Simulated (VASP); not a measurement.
# ScPd (Pm-3m) in VASP: further runs, part 2 of 2

VASP 6.6.1. The steps go on from the part before.

### 3 Single point, PBEsol

This run uses another cell than the first one, of 17.45 Å³/atom, 0.986 times its volume.

INCAR

```
SYSTEM = ScPd
PREC = Accurate
ENCUT = 520
EDIFF = 1E-6
ISMEAR = -1
SIGMA = 0.15
LREAL = .False.
LASPH = .True.
NELM = 100
ALGO = Normal
ISIF = 2
LWAVE = .False.
LCHARG = .True.
GGA = PS
LELF = .True.
LVHAR = .True.
NBANDS = 18
```

KPOINTS

```
Automatic mesh
0
Gamma
  12 12 12
  0 0 0
```

POSCAR

```
ScPd
1.0
    3.2678601076      0.0000000000      0.0000000000
    0.0000000000      3.2678601076      0.0000000000
    0.0000000000      0.0000000000      3.2678601076
Sc Pd
1 1
Direct
    0.5000000000      0.5000000000      0.5000000000
    0.0000000000      0.0000000000      0.0000000000
```

Potentials or basis: VASP PAW PBE potentials, release 64 (Sc_sv, Pd).

Started as:

```sh
> cat potpaw_PBE.64/Sc_sv/POTCAR potpaw_PBE.64/Pd/POTCAR > POTCAR
> mpirun -np 1 vasp_std > vasp.out
```

OUTCAR:

```text
SYSTEM = ScPd
   PREC = Accurate
   ENCUT = 520
   EDIFF = 1E-6
   ISMEAR = -1
   LREAL = .False.
   LASPH = .True.
   NELM = 100
   ISIF = 2
   GGA = PS

 ion  position               nearest neighbor table
   1  0.500  0.500  0.500-   2 2.83   2 2.83   2 2.83   2 2.83   2 2.83   2 2.83   2 2.83   2 2.83

   2  0.000  0.000  0.000-   1 2.83   1 2.83   1 2.83   1 2.83   1 2.83   1 2.83   1 2.83   1 2.83

  LATTYP: Found a simple cubic cell.
 ALAT       =     3.2678601076

  Lattice vectors:

 A1 = (   3.2678601076,   0.0000000000,   0.0000000000)
 A2 = (   0.0000000000,   3.2678601076,   0.0000000000)
 A3 = (   0.0000000000,   0.0000000000,   3.2678601076)

Analysis of symmetry for initial positions (statically):
=====================================================================
 Subroutine PRICEL returns:
 Original cell was already a primitive cell.

 Routine SETGRP: Setting up the symmetry group for a
 simple cubic supercell.

 Subroutine GETGRP returns: Found 48 space group operations
[... 9 lines left out ...]

 Routine SETGRP: Setting up the symmetry group for a
 simple cubic supercell.

 Subroutine GETGRP returns: Found 48 space group operations
[... 11 lines left out ...]
                                     Primitive cell

  volume of cell :      34.8972

  direct lattice vectors                    reciprocal lattice vectors
     3.267860108  0.000000000  0.000000000     0.306010651  0.000000000  0.000000000
     0.000000000  3.267860108  0.000000000     0.000000000  0.306010651  0.000000000
     0.000000000  0.000000000  3.267860108     0.000000000  0.000000000  0.306010651

  length of vectors
     3.267860108  3.267860108  3.267860108     0.306010651  0.306010651  0.306010651

  position of ions in fractional coordinates (direct lattice)
     0.500000000  0.500000000  0.500000000
     0.000000000  0.000000000  0.000000000

  ion indices of the primitive-cell ions
   primitive index   ion index
                 1           1
[... 80 lines left out ...]
   ISYM   =      2    0-nonsym 1-usesym 2-fastsym
   POTIM  = 0.5000    time-step for ionic-motion
   TEBEG  =    0.0;   TEEND  =   0.0 temperature during run
   PSTRESS=    0.0 pullay stress
   NELECT =      21.0000    total number of electrons
   NUPDOWN=      -1.0000    fix difference up-down
   EMIN   =  10.00;   EMAX   =-10.00  energy-range for DOS
   EFERMI =   0.00;   METHOD = LEGACY
   ISMEAR =    -1;   SIGMA  =   0.15  broadening in eV -4-tet -1-fermi 0-gaus
   EFERMI_NEDOS =   21; number of points for ismear=-14 and -15
   IALGO  =     38    algorithm
   IMIX   =      4    mixing-type and parameters
     AMIX     =   0.40;   BMIX     =  1.00
     AMIX_MAG =   1.60;   BMIX_MAG =  1.00
  volume/ion in A,a.u.               =      17.45       117.75
  Fermi-wavevector in a.u.,A,eV,Ry     =   1.382137  2.611860 25.991251  1.910303
  Thomas-Fermi vector in A             =   2.506856
   LORBIT       =      0    0 simple, 1 ext, 2 COOP (PROOUT), +10 PAW based schemes
   GGA     = PS    functional components
   LHFCALC =     F    Hartree Fock is set to
   AEXX    =    0.0000 exact exchange contribution
   IVDW    =     0    specifies the selected vdW correction
   LEPSILON=     F    determine dielectric tensor
   LRPA    =     F    only Hartree local field effects (RPA)
 non-spin polarized calculation
  energy-cutoff  :      520.00
  volume of cell :       34.90
 maximum number of plane-waves:       968
   NGX = 13   NGY = 13   NGZ = 13

 number of electron      21.0000002 magnetization

 Free energy of the ion-electron system (eV)
  ---------------------------------------------------
  ext. energy  EPLUGINS =         0.00000000
  ---------------------------------------------------
  free energy    TOTEN  =       -14.39855528 eV

  energy without entropy =      -14.29216767  energy(sigma->0) =      -14.34536148

 E-fermi :   7.4499     XC(G=0): -11.9372

 val. band max:        7.4253502656   @ k =   0.5000   0.5000   0.1667
 cond. band min:       7.4635520442   @ k =   0.5000   0.4167   0.2500
 fundamental gap:      0.0382017786
 Fermi energy:         7.4498714152

 k-point     1 :       0.0000    0.0000    0.0000
  band No.  band energies     occupation
      1     -42.1152      2.00000
      2     -20.7320      2.00000
      3     -20.7320      2.00000
      4     -20.7320      2.00000
      5       0.5832      2.00000
      6       2.6578      2.00000
[... 481 lines left out ...]
      5       2.7390      2.00000
      6       2.9181      2.00000
[... 10 lines left out ...]
     17      15.5816      0.00000
     18      17.3701      0.00000

 [... further k-points ...]
[... 5 lines left out ...]
  --------------------------------------------------------------------------------------
  -------------------------------------------------------------------------------------
  Total        0.0366285      0.0366285      0.0366285     -0.0000000     -0.0000000      0.0000000
  in kB        1.6816633      1.6816633      1.6816633     -0.0000000     -0.0000000      0.0000000
  external PRESSURE =       1.6816633 kB  Pullay stress =       0.0000000 kB

 VOLUME and BASIS-vectors are now :
 -----------------------------------------------------------------------------
  energy-cutoff  :      520.00
  volume of cell :       34.90
      direct lattice vectors                 reciprocal lattice vectors
     3.267860108  0.000000000  0.000000000     0.306010651  0.000000000  0.000000000
     0.000000000  3.267860108  0.000000000     0.000000000  0.306010651  0.000000000
     0.000000000  0.000000000  3.267860108     0.000000000  0.000000000  0.306010651

 POSITION                                       TOTAL-FORCE (eV/Angst)
 -----------------------------------------------------------------------------------
      1.63393      1.63393      1.63393         0.000000      0.000000      0.000000
      0.00000      0.00000      0.00000         0.000000      0.000000      0.000000
 -----------------------------------------------------------------------------------
    total drift:                                0.000000      0.000000     -0.000000

  FREE ENERGIE OF THE ION-ELECTRON SYSTEM (eV)
  ---------------------------------------------------
  free  energy   TOTEN  =       -14.3985552838 eV

  energy  without entropy=      -14.2921676712  energy(sigma->0) =      -14.34536148
```

stdout:

```text
POSCAR found type information on POSCAR ScPd
 POSCAR found :  2 types and       2 ions
 scaLAPACK will be used
 -----------------------------------------------------------------------------
|                                                                             |
|                                                                             |
|     You enforced a specific xc type in the INCAR file but a different       |
|     I HOPE YOU KNOW WHAT YOU ARE DOING!                                     |
|                                                                             |
 -----------------------------------------------------------------------------

 LDA part: xc-table for (Slater+PW92), standard interpolation
 POSCAR, INCAR and KPOINTS ok, starting setup
 FFT: planning ... GRIDC
 FFT: planning ... GRID_SOFT
 FFT: planning ... GRID
 WAVECAR not read
 entering main loop
```

Wall time 20 s (1 thread of Intel Xeon Platinum 8559C (Emerald Rapids), shared host); peak memory 0.18 GiB.

Results:

* Free energy: -14.3986 eV
* Pressure: 0.2 GPa

Levels at points of the mesh, in eV from the Fermi level:
| k point | band 6 | band 7 | band 8 | band 9 | band 10 | band 11 | band 12 | band 13 | band 14 | band 15 |
| --- | --- | --- | --- | --- | --- | --- | --- | --- | --- | --- |
| (0.00, 0.00, 0.00) | -4.79 | -4.79 | -2.91 | -2.91 | -2.91 | 1.20 | 1.20 | 3.35 | 3.35 | 3.35 |
| (0.50, 0.00, 0.00) | -4.06 | -3.20 | -3.20 | -3.07 | -2.62 | -0.72 | 0.02 | 1.36 | 1.36 | 2.84 |
| (0.50, 0.50, 0.00) | -4.72 | -3.71 | -3.71 | -2.01 | -0.56 | 0.63 | 0.63 | 1.69 | 3.19 | 3.19 |
| (0.50, 0.50, 0.50) | -4.05 | -4.05 | -1.97 | -1.97 | -1.16 | -1.16 | -1.16 | 3.76 | 3.76 | 5.74 |

Caveat: the PAW data sets were made with another functional, which shifts forces and pressure a little.
